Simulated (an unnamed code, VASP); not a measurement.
# Cross-check of MgTe2Pb between VASP and the unnamed code

One calculation is typed for both programs; each brings its own data sets and cutoff. How far apart do they land? The cell is invented: As first built, before any earlier steps moved the atoms: it takes the MgCdTe2 structure with some of its atoms replaced by other elements, volume scaled by an estimate. It may not be a known or stable phase. The cell comes out of the VASP series on this material, whose earlier steps may have relaxed, scaled or displaced it; both programs get it as it stands.

Method: plane waves, with VASP 6.6.1 beside it; band structure at LDA, band structure at PBEsol and dielectric response at PBE, in the unnamed code.

## Step 1: Starting point

The structure is tetragonal, space group P-4m2 (No. 115). The conventional cell has a = 4.856 Å, b = 4.856 Å, c = 6.989 Å, α = 90.00°, β = 90.00°, γ = 90.00°. Nearest to Pb lie 4 Te at 3.16 Å. Te has 2 Mg at 2.84 Å and 2 Pb at 3.16 Å nearest. Mg has 4 Te at 2.84 Å nearest. As first built, before any earlier steps moved the atoms: sites of the MgCdTe2 structure (space group 115) filled with other elements, volume scaled by an estimate. Farther neighbours and most contacts between anions are not listed.

## Step 2: unnamed code: band structure, LDA

The unnamed code runs on its default PAW (the set named soft_2) files.

Levels along a path test the potential and the projectors away from the mesh points.

Contents of input.yaml:

```yaml
crystal:
  lattice:
    - [4.8556872069, 0.0, 0.0]
    - [0.0, 4.8556872069, 0.0]
    - [0.0, 0.0, 6.9888935447]
  atoms:
    - { symbol: Pb, position: [0.0, 0.0, 0.0] }
    - { symbol: Te, position: [0.0, 0.5, 0.2884569215] }
    - { symbol: Te, position: [0.5, 0.0, 0.7115430785] }
    - { symbol: Mg, position: [0.5, 0.5, 0.5] }
hamiltonian:
  xc: lda
  pseudopotentials: { kind: paw }
kpoints:
  mp_grid: { grid: [3, 3, 2] }
  band_path:
    path:
      - [0.0, 0.0, 0.0]
      - [0.0, 0.13333, 0.0]
      - [0.0, 0.3, 0.0]
      - [0.0, 0.46667, 0.0]
      - [0.1, 0.5, 0.0]
      - [0.26667, 0.5, 0.0]
      - [0.43333, 0.5, 0.0]
      - [0.5, 0.5, 0.0]
      - [0.43333, 0.43333, 0.0]
      - [0.26667, 0.26667, 0.0]
      - [0.1, 0.1, 0.0]
      - [0.0, 0.0, 0.03333]
      - [0.0, 0.0, 0.2]
      - [0.0, 0.0, 0.36667]
      - [0.0, 0.0, 0.5]
      - [0.0, 0.16667, 0.5]
      - [0.0, 0.3, 0.5]
      - [0.0, 0.46667, 0.5]
      - [0.1, 0.5, 0.5]
      - [0.26667, 0.5, 0.5]
      - [0.43333, 0.5, 0.5]
      - [0.5, 0.5, 0.5]
      - [0.43333, 0.43333, 0.5]
      - [0.26667, 0.26667, 0.5]
      - [0.1, 0.1, 0.5]
      - [0.0, 0.5, 0.03333]
      - [0.0, 0.5, 0.2]
      - [0.0, 0.5, 0.36667]
      - [0.5, 0.5, 0.0]
      - [0.5, 0.5, 0.16667]
      - [0.5, 0.5, 0.33333]
      - [0.5, 0.5, 0.5]
    npoints: 1
scf:
  occupations: { method: gaussian, width: 0.02 }
  n_extra_bands: 8
output:
  forces: true
  stress: true
  eigenvalues: true
  write_density: true
  write_potential: true
  elf: true
  volumetric_format: npy
```

The run is started by

```console
> dft run input.yaml --threads 2 --pin off --max-ram 4608MiB --backend cpu --events-out ev --progress --plain --runs-dir out
```

Numbers of over 12 decimals in the logs are rounded to 6 here.

The log of the run:

```text
scf.n_extra_bands = 8 over 28 filled bands (N_el = 56.0): the run solves 36 bands
Engine: dft, aarch64-unknown-linux-gnu
Pseudopotentials: kind: paw
Pseudopotential: Pb, paw, valence charge 14, recommended cutoff 420 eV (normal), Pb.paw
Pseudopotential: Te, paw, valence charge 16, recommended cutoff 420 eV (normal), Te.paw
Pseudopotential: Mg, paw, valence charge 10, recommended cutoff 420 eV (normal), Mg.paw
Functional definition: SPW92
  exchange = slater_x
  correlation = pw_c
Crystal: 4 atoms, lattice volume = 164.782 Å³
Basis set: ecut = 420 eV, 3251 PW (Γ)
Bands: 36, of which v1, the nominal top of the filled ones, is band 28 counted from 1 (27 counted from 0)
Symmetry: 8 space group operations
Space group: P-4m2 (ITA 115), of the structure as read, at distance tolerance 5.5e-5 Å
k-points: 6 of 18
Non-local potential: Pb, projectors of the file, l = 0: 2, l = 1: 2, l = 2: 2, l = 3: 2
Non-local potential: Te, projectors of the file, l = 0: 2, l = 1: 2, l = 2: 2, l = 3: 2
Non-local potential: Mg, projectors of the file, l = 0: 3, l = 1: 2, l = 2: 1
PAW form: soft (Blöchl's): semilocal exchange-correlation on the pseudo side does not see the compensation charge
PAW frozen core: Pb, regenerated for the run's functional, and the local potential with it (the file was generated under x = pbe(κ = 0.804, μ = 0.219515), c = pbe(β = 0.066725))
PAW frozen core: Te, regenerated for the run's functional, and the local potential with it (the file was generated under x = pbe(κ = 0.804, μ = 0.219515), c = pbe(β = 0.066725))
PAW frozen core: Mg, regenerated for the run's functional, and the local potential with it (the file was generated under x = pbe(κ = 0.804, μ = 0.219515), c = pbe(β = 0.066725))
PAW one-centre angular grid: Pb, 590 points (default); XC on 64 Gauss nodes
PAW one-centre angular grid: Te, 590 points (default); XC on 64 Gauss nodes
PAW one-centre angular grid: Mg, 110 points (default); XC on 64 Gauss nodes
Initial density: superposition of atomic densities (neutral atoms: chi_scale 0, normalization atom), corrected by the library's trained network
Initial wavefunctions: pseudopotential atomic-orbital guess
Functional: x = slater, c = lda
SCF iter   1: F=—  HF=-27159.894451 eV  |F-HF|=—  |Δ(HF+E_count)|=         —  Δρ=4.41e-3  dr2=3.54e-2  ethr=1.77e-3  ⟨swp⟩=9.2  Hψ=982  notcnv=0
preconditioner: auto → Resta (q_TF=auto, 2.279 Å⁻¹)  ε∞=2.4  [insulator: Δε(μ)=1.199 eV  Ē_g=12.839 eV  σ=0.020 eV  W_gap=1.00  n_scr=36 (ndim 8)  ℏωp=15.3 eV  f_vac=0.161  D(μ)=0.00/eV (n_scr^D=0)  ε∞_Penn≈2.4]
SCF iter   2: F=—  HF=-27159.882167 eV  |F-HF|=—  |Δ(HF+E_count)|=   1.23e-2  Δρ=1.83e-3  dr2=3.57e-3  ethr=6.32e-5  ⟨swp⟩=3.0  Hψ=481  notcnv=0  defer=19
SCF iter   3: F=—  HF=-27159.881184 eV  |F-HF|=—  |Δ(HF+E_count)|=   9.83e-4  Δρ=4.91e-4  dr2=4.28e-4  ethr=6.38e-6  ⟨swp⟩=2.0  Hψ=386  notcnv=0  defer=19
SCF iter   4: F=—  HF=-27159.881134 eV  |F-HF|=—  |Δ(HF+E_count)|=   4.98e-5  Δρ=1.38e-4  dr2=3.76e-5  ethr=7.64e-7  ⟨swp⟩=2.0  Hψ=239  notcnv=0  defer=19
SCF iter   5: F=—  HF=-27159.881138 eV  |F-HF|=—  |Δ(HF+E_count)|=   3.91e-6  Δρ=2.61e-5  dr2=1.79e-6  ethr=6.72e-8  ⟨swp⟩=2.0  Hψ=250  notcnv=0  defer=19
SCF iter   6: F=—  HF=-27159.881138 eV  |F-HF|=—  |Δ(HF+E_count)|=   4.50e-7  Δρ=6.99e-6  dr2=1.24e-7  ethr=3.20e-9  ⟨swp⟩=2.0  Hψ=339  notcnv=0  defer=19
SCF iter   7: F=-27159.881138 eV  HF=-27159.881138 eV  |F-HF|=1.01e-9  |Δ(HF+E_count)|=  8.69e-10  Δρ=1.89e-6  dr2=9.13e-9  ethr=1.79e-10  ⟨swp⟩=15.5  Hψ=1751  notcnv=0
SCF 1 converged in 7 iterations: F = -27159.881138 eV  dr2 = 9.13e-9
  greatest PAW one-centre occupation: 1.000 electrons in one spin orbital (limit 2), on the Mg atom at site 3 (counted from 0), in its partial waves of l = 0
NSCF: frozen V_eff on 32 k-points
SCF converged after 7 iterations
Free energy (F): -27159.881138 eV
Harris-Foulkes:  -27159.881138 eV  (|F-HF|=1.01e-9)
Internal energy: -27159.881138 eV  (E = F + TS)
E sigma→0 (E₀):  -27159.881138 eV
Fermi energy:    5.109415 eV
--- Per-component energies (eV) ---
  E_band       = -1115.270092
  E_kinetic    = 725.798689
  E_local      = -6516.967014  (includes V_loc(G=0)·N_el)
  E_nonlocal   = -158.787145
  E_hartree    = 3171.387461
  E_xc         = -494.204175
  E_vxc        = -378.708276  (∫ρ·V_xc dr)
  E_paw        = -19393.093324  (= ΣΔE_a)
  E_vpaw       = -1129.385158  (= ΣTr[D̂ρ^β])
  E_aug_tail   = -0.000365  (compensation charges beyond the density's cutoff)
  E_ewald      = -4495.445353
  E_core_change = 1.430088  (= ΣΔE_core)
  E_smearing   = -0.000000  (= −TS)
  E_closure    = -0.000000  (closes the sum)
  Σ components = -27159.881138   (vs F -27159.881138, Δ=0.00e0)
--- Forces (eV/Å), atoms counted from 1 ---
  atom   1  Pb     0.00000000     0.00000000    -0.00000000
  atom   2  Te    -0.00000000     0.00000000    -0.14898013
  atom   3  Te    -0.00000000     0.00000000     0.14898013
  atom   4  Mg    -0.00000000     0.00000000     0.00000000
  max |Σ_I F_I| component: 1.59e-16 eV/Å
--- Stress (GPa, compression-positive) ---
       -1.969848       0.000000       0.000000
        0.000000      -1.969848       0.000000
        0.000000       0.000000      -2.355794
  P = ⅓ Tr σ = -2.0985 GPa (-20.985 kbar)
--- Band table (eV; the first three rows and the last of 6) ---
  k-point 0: bands = [... 24 lower, 2.7956, 3.2216, 3.6417, 3.6417, 6.1570, 6.3942, 6.9383, 6.9383, ... 4 higher]
  k-point 1: bands = [... 24 lower, 2.8465, 2.9533, 2.9533, 4.3113, 5.7241, 7.0743, 7.4183, 7.5607, ... 4 higher]
  k-point 2: bands = [... 24 lower, 2.5475, 2.7476, 3.4072, 4.4093, 6.5161, 7.1643, 7.2080, 7.4990, ... 4 higher]
  k-point 5: bands = [... 24 lower, 1.9607, 2.5867, 2.9686, 4.4943, 6.4075, 7.1766, 8.1471, 8.7011, ... 4 higher]
```

Run time: 12 s. Hardware: 2 threads of Arm Neoverse N1, shared host; peak memory 0.42 GiB.

Reading the cycles: dr2 is the Hartree energy of the density residual (eV), the measure of convergence; HF is the Harris–Foulkes estimate of the energy, which meets the free energy F at convergence.

## Step 3: VASP: band structure, LDA

The same cell, functional (in two slightly different forms), mesh and smearing now go to VASP, with its own data sets and cutoff.

Lines of VASP's logs that name or quote its potential files are left out.

Contents of INCAR:

```
SYSTEM = MgTe2Pb
PREC = Accurate
ENCUT = 400
EDIFF = 1E-06
NELM = 100
ISMEAR = 0
SIGMA = 0.02
LREAL = .FALSE.
ALGO = Normal
GGA = CA
NBANDS = 28
LORBIT = 11
LWAVE = .FALSE.
LCHARG = .FALSE.
KPAR = 2
NCORE = 2
```

Contents of POSCAR:

```
MgTe2Pb
1.0
    4.8556872069      0.0000000000      0.0000000000
    0.0000000000      4.8556872069      0.0000000000
    0.0000000000      0.0000000000      6.9888935447
Pb Te Mg
1 2 1
Direct
    0.0000000000      0.0000000000      0.0000000000
    0.0000000000      0.5000000000      0.2884569215
    0.5000000000      0.0000000000      0.7115430785
    0.5000000000      0.5000000000      0.5000000000
```

Contents of KPOINTS:

```
Automatic mesh
0
Gamma
3 3 2
0 0 0
```

Contents of KPOINTS_OPT:

```
Line mode
16
Line-mode
Reciprocal
  0.00000000   0.00000000   0.00000000 GAMMA
  0.00000000   0.50000000   0.00000000 X

  0.00000000   0.50000000   0.00000000 X
  0.50000000   0.50000000   0.00000000 M

  0.50000000   0.50000000   0.00000000 M
  0.00000000   0.00000000   0.00000000 GAMMA

  0.00000000   0.00000000   0.00000000 GAMMA
  0.00000000   0.00000000   0.50000000 Z

  0.00000000   0.00000000   0.50000000 Z
  0.00000000   0.50000000   0.50000000 R

  0.00000000   0.50000000   0.50000000 R
  0.50000000   0.50000000   0.50000000 A

  0.50000000   0.50000000   0.50000000 A
  0.00000000   0.00000000   0.50000000 Z

  0.00000000   0.50000000   0.00000000 X
  0.00000000   0.50000000   0.50000000 R

  0.50000000   0.50000000   0.00000000 M
  0.50000000   0.50000000   0.50000000 A
```

The projector-augmented-wave data sets are Pb_d, Te and Mg (PBE family, release 64).

The run is started by

```console
> mpirun -np 4 vasp_std
```

The log of the run:

```text
[banner, memory and clock lines left out]
running    4 mpi-ranks, on    1 nodes
 distrk:  each k-point on    2 cores,    2 groups
 distr:  one band on    2 cores,    1 groups

 POSCAR found type information on POSCAR PbTeMg
 POSCAR found :  3 types and       4 ions
|                                                                             |
|               ----> ADVICE to this user running VASP <----                  |
|                                                                             |
|     You enforced a specific xc type in the INCAR file but a different       |
|     [... a line on the potential file left out ...]
|     I HOPE YOU KNOW WHAT YOU ARE DOING!                                     |
|                                                                             |

 LDA part: xc-table for (Slater(with rela. corr.)+CA(PZ))
 , standard interpolation
 POSCAR, INCAR and KPOINTS ok, starting setup
 FFT: planning ... GRIDC
 FFT: planning ... GRID_SOFT
 FFT: planning ... GRID
 WAVECAR not read
 entering main loop
       N       E                     dE             d eps       ncg     rms          rms(c)
DAV:   1     0.186197775757E+03    0.18620E+03   -0.93470E+03   336   0.676E+02
DAV:   2     0.944012538311E+00   -0.18525E+03   -0.17526E+03   352   0.202E+02
DAV:   3    -0.152008894700E+02   -0.16145E+02   -0.15965E+02   436   0.678E+01
DAV:   4    -0.157615275227E+02   -0.56064E+00   -0.56020E+00   448   0.154E+01
DAV:   5    -0.157772777157E+02   -0.15750E-01   -0.15749E-01   456   0.211E+00    0.389E+00
DAV:   6    -0.152765047430E+02    0.50077E+00   -0.76349E-01   472   0.447E+00    0.227E+00
DAV:   7    -0.152264344657E+02    0.50070E-01   -0.25412E-01   376   0.168E+00    0.122E+00
DAV:   8    -0.152216112839E+02    0.48232E-02   -0.24427E-02   424   0.894E-01    0.382E-01
DAV:   9    -0.152213118978E+02    0.29939E-03   -0.49856E-03   432   0.384E-01    0.121E-01
DAV:  10    -0.152212519046E+02    0.59993E-04   -0.66115E-04   412   0.138E-01    0.477E-02
DAV:  11    -0.152213059235E+02   -0.54019E-04   -0.19241E-04   364   0.589E-02    0.373E-02
DAV:  12    -0.152212942729E+02    0.11651E-04   -0.23603E-05   376   0.206E-02    0.221E-02
DAV:  13    -0.152212954235E+02   -0.11506E-05   -0.42595E-06   376   0.694E-03    0.838E-03
DAV:  14    -0.152212950747E+02    0.34883E-06   -0.99279E-07   292   0.552E-03
   1 F= -.15221295E+02 E0= -.15221295E+02  d E =-.547050E-34
 Start KPOINTS_OPT (optional k-point list driver)
k-point batch [1-6\144]
       N       E                     dE             ncg
DAV:   1     0.142402331123E+03   -0.15949E+03      336
DAV:   2    -0.965868689322E+03   -0.11083E+04      380
DAV:   3    -0.105720638841E+04   -0.91338E+02      420
DAV:   4    -0.106021159311E+04   -0.30052E+01      412
DAV:   5    -0.106036604274E+04   -0.15445E+00      484
DAV:   6    -0.106037207593E+04   -0.60332E-02      444
DAV:   7    -0.106037212485E+04   -0.48919E-04      496
DAV:   8    -0.106037212567E+04   -0.81980E-06      360
[...]
k-point batch [139-144\144]
       N       E                     dE             ncg
DAV:   1     0.160656665665E+02   -0.42043E+04      336
DAV:   2    -0.101754053321E+04   -0.10336E+04      372
DAV:   3    -0.110234475699E+04   -0.84804E+02      448
DAV:   4    -0.110491109196E+04   -0.25663E+01      396
DAV:   5    -0.110505345793E+04   -0.14237E+00      548
DAV:   6    -0.110505437986E+04   -0.92193E-03      424
DAV:   7    -0.110505442074E+04   -0.40883E-04      540
DAV:   8    -0.110505442098E+04   -0.23451E-06      324
```

Parts of OUTCAR (step 3):

```text
ion  position               nearest neighbor table
   1  0.000  0.000  0.000-   2 3.16   3 3.16   2 3.16   3 3.16
   2  0.000  0.500  0.288-   4 2.84   4 2.84   1 3.16   1 3.16
   3  0.500  0.000  0.712-   4 2.84   4 2.84   1 3.16   1 3.16
   4  0.500  0.500  0.500-   2 2.84   3 2.84   3 2.84   2 2.84

  LATTYP: Found a simple tetragonal cell.
 ALAT       =     4.8556872069
 C/A-ratio  =     1.4393212015

 Subroutine GETGRP returns: Found  8 space group operations
 (whereof  8 operations were pure point group operations)

The static configuration has the point symmetry D_2d.

 Found      6 irreducible k-points:

   k-points           NKPTS =      6   k-points in BZ     NKDIM =      6   number of bands    NBANDS=     28

   dimension x,y,z NGX =    32 NGY =   32 NGZ =   48
   dimension x,y,z NGXF=    64 NGYF=   64 NGZF=   96

   ENCUT  =  400.0 eV  29.40 Ry    5.42 a.u.   7.92  7.92 11.40*2*pi/ulx,y,z

   NELECT =      28.0000    total number of electrons

 k-points in reciprocal lattice and weights: Automatic mesh
   0.00000000  0.00000000  0.00000000       0.056
   0.33333333  0.00000000  0.00000000       0.222
   0.33333333  0.33333333  0.00000000       0.222
   0.00000000  0.00000000  0.50000000       0.056
   0.33333333  0.00000000  0.50000000       0.222
   0.33333333  0.33333333  0.50000000       0.222

 average (electrostatic) potential at core
       1 -94.5921       2 -90.8447       3 -90.8447       4 -38.8349

 E-fermi :   2.4441

 k-point     1 :       0.0000    0.0000    0.0000
  band No.  band energies     occupation
    ...
     10       0.1426      2.00000
     11       0.5782      2.00000
     12       0.9864      2.00000
     13       1.4086      2.00000
     14       1.4086      2.00000
     15       3.9212      0.00000
     16       4.1666      0.00000
     17       4.6989      0.00000
     18       4.6989      0.00000
     19       5.4490      0.00000
    ...

 k-point     2 :       0.3333    0.0000    0.0000
  band No.  band energies     occupation
    ...
     10      -0.5430      2.00000
     11       0.3079      2.00000
     12       0.5079      2.00000
     13       1.1723      2.00000
     14       2.1893      2.00000
     15       4.2785      0.00000
     16       4.9425      0.00000
     17       4.9716      0.00000
     18       5.2664      0.00000
     19       7.0809      0.00000
    ...

 k-point     3 :       0.3333    0.3333    0.0000
  band No.  band energies     occupation
    ...
     10      -0.2539      2.00000
     11      -0.1538      2.00000
     12       0.3219      2.00000
     13       0.4622      2.00000
     14       1.8900      2.00000
     15       3.6876      0.00000
     16       4.2904      0.00000
     17       5.9666      0.00000
     18       6.2485      0.00000
     19       7.6326      0.00000
    ...

  Total       -1.8972962     -1.8972962     -2.2918610      0.0000000      0.0000000      0.0000000
  in kB      -18.4474303    -18.4474303    -22.2837884      0.0000000      0.0000000      0.0000000
  external PRESSURE =     -19.7262163 kB  Pullay stress =       0.0000000 kB

  energy-cutoff  :      400.00
  volume of cell :      164.78
      direct lattice vectors                 reciprocal lattice vectors
     4.855687207  0.000000000  0.000000000     0.205944073  0.000000000  0.000000000
     0.000000000  4.855687207  0.000000000     0.000000000  0.205944073  0.000000000
     0.000000000  0.000000000  6.988893545     0.000000000  0.000000000  0.143084165

 POSITION                                       TOTAL-FORCE (eV/Angst)
 -----------------------------------------------------------------------------------
      0.00000      0.00000      0.00000         0.000000     -0.000000      0.000000
      0.00000      2.42784      2.01599         0.000000      0.000000     -0.147054
      2.42784      0.00000      4.97290         0.000000     -0.000000      0.147054
      2.42784      2.42784      3.49445         0.000000     -0.000000      0.000000
 -----------------------------------------------------------------------------------
    total drift:                                0.000000      0.000000      0.000000

  FREE ENERGIE OF THE ION-ELECTRON SYSTEM (eV)
  ---------------------------------------------------
  free  energy   TOTEN  =       -15.2212950747 eV

  energy  without entropy=      -15.2212950747  energy(sigma->0) =      -15.22129507

 total charge
# of ion       s       p       d       tot
------------------------------------------
    1        1.463   0.595   9.816  11.874
    2        1.366   2.047   0.011   3.424
    3        1.366   2.047   0.011   3.424
    4        0.173   0.118   0.022   0.313
--------------------------------------------------
tot          4.368   4.806   9.859  19.034

[... 3 further parts left out ...]
```

The PAW data sets were made with PBE, though LDA sets exist; this is a small mismatch.

## Step 4: Side by side

Known differences besides the PAW data sets themselves: the two LDA forms differ slightly; the data sets hold 56 valence electrons in the unnamed code (default PAW (the set named soft_2) files) and 28 in VASP; the cutoff is 420 eV in the unnamed code and 400 eV in VASP; the unnamed code makes its cores anew for this functional, VASP keeps those of its PBE data sets. Total energies have different zeros and are not compared.

Both answers:

```csv
quantity,unnamed code,VASP,difference
pressure (GPa),-2.10,-1.97,-0.13
gap over the path points (eV),0.780,0.758,+0.022
```

Forces (eV/Å; atoms numbered as in POSCAR):

```csv
atom,"unnamed code x, y, z","VASP x, y, z"
Pb1,"0.000, 0.000, 0.000","0.000, 0.000, 0.000"
Te2,"0.000, 0.000, -0.149","0.000, 0.000, -0.147"
Te3,"0.000, 0.000, 0.149","0.000, 0.000, 0.147"
Mg4,"0.000, 0.000, 0.000","0.000, 0.000, 0.000"
```

Levels at points of the path, from each program's valence-band top (eV; 4 filled, then empty):

```csv
k (reciprocal lattice),unnamed code,VASP
0.000 0.000 0.000,-2.09 -1.66 -1.24 -1.24 1.27 1.51 2.05,-2.09 -1.68 -1.26 -1.26 1.25 1.50 2.03
0.000 0.133 0.000,-2.44 -1.74 -1.28 -0.97 1.37 1.73 2.10,-2.46 -1.75 -1.29 -0.98 1.35 1.73 2.08
0.000 0.300 0.000,-2.21 -2.20 -1.43 -0.54 1.56 2.19 2.28,-2.24 -2.22 -1.45 -0.54 1.54 2.19 2.26
0.000 0.467 0.000,-2.74 -1.86 -1.72 -0.33 2.03 2.26 2.44,-2.76 -1.88 -1.74 -0.33 2.01 2.24 2.42
0.100 0.500 0.000,-2.75 -1.96 -1.92 -0.30 1.97 2.03 2.61,-2.77 -1.98 -1.94 -0.30 1.96 2.01 2.59
0.267 0.500 0.000,-2.67 -2.45 -2.23 -0.69 1.35 1.35 3.26,-2.69 -2.47 -2.26 -0.69 1.33 1.33 3.24
0.433 0.500 0.000,-2.59 -2.59 -2.27 -1.23 0.83 0.83 2.72,-2.61 -2.61 -2.29 -1.25 0.81 0.81 2.69
0.500 0.500 0.000,-2.58 -2.58 -2.27 -1.30 0.78 0.78 2.66,-2.60 -2.60 -2.29 -1.31 0.76 0.76 2.63
0.433 0.433 0.000,-2.66 -2.53 -2.27 -1.18 0.83 0.94 2.77,-2.69 -2.56 -2.29 -1.19 0.81 0.92 2.75
0.267 0.267 0.000,-2.82 -2.12 -2.01 -0.54 1.19 2.17 2.93,-2.85 -2.15 -2.03 -0.55 1.18 2.15 2.92
```

The forces differ by 0.8 meV/Å r.m.s., which is 1.3 % of the r.m.s. force of 0.06 eV/Å (both taken over all components). Among the levels compared (up to four filled and three empty ones at each point), filled levels agree within 27 meV and empty ones within 28 meV.

(Continued in part 2 of 2.)

[Lines on the potential files, build, host, timing and source positions are cut from VASP's logs without a mark.]

[Logs are printed without paths, hosts, clocks, repeated set-up lines and the standing remarks that a program may print on its own settings, such as how far it seeks lower states.]

[Hosts, paths, dates, database ids (printed as entryN), source tags and the programs' standing remarks are cut or masked in the printed files.]
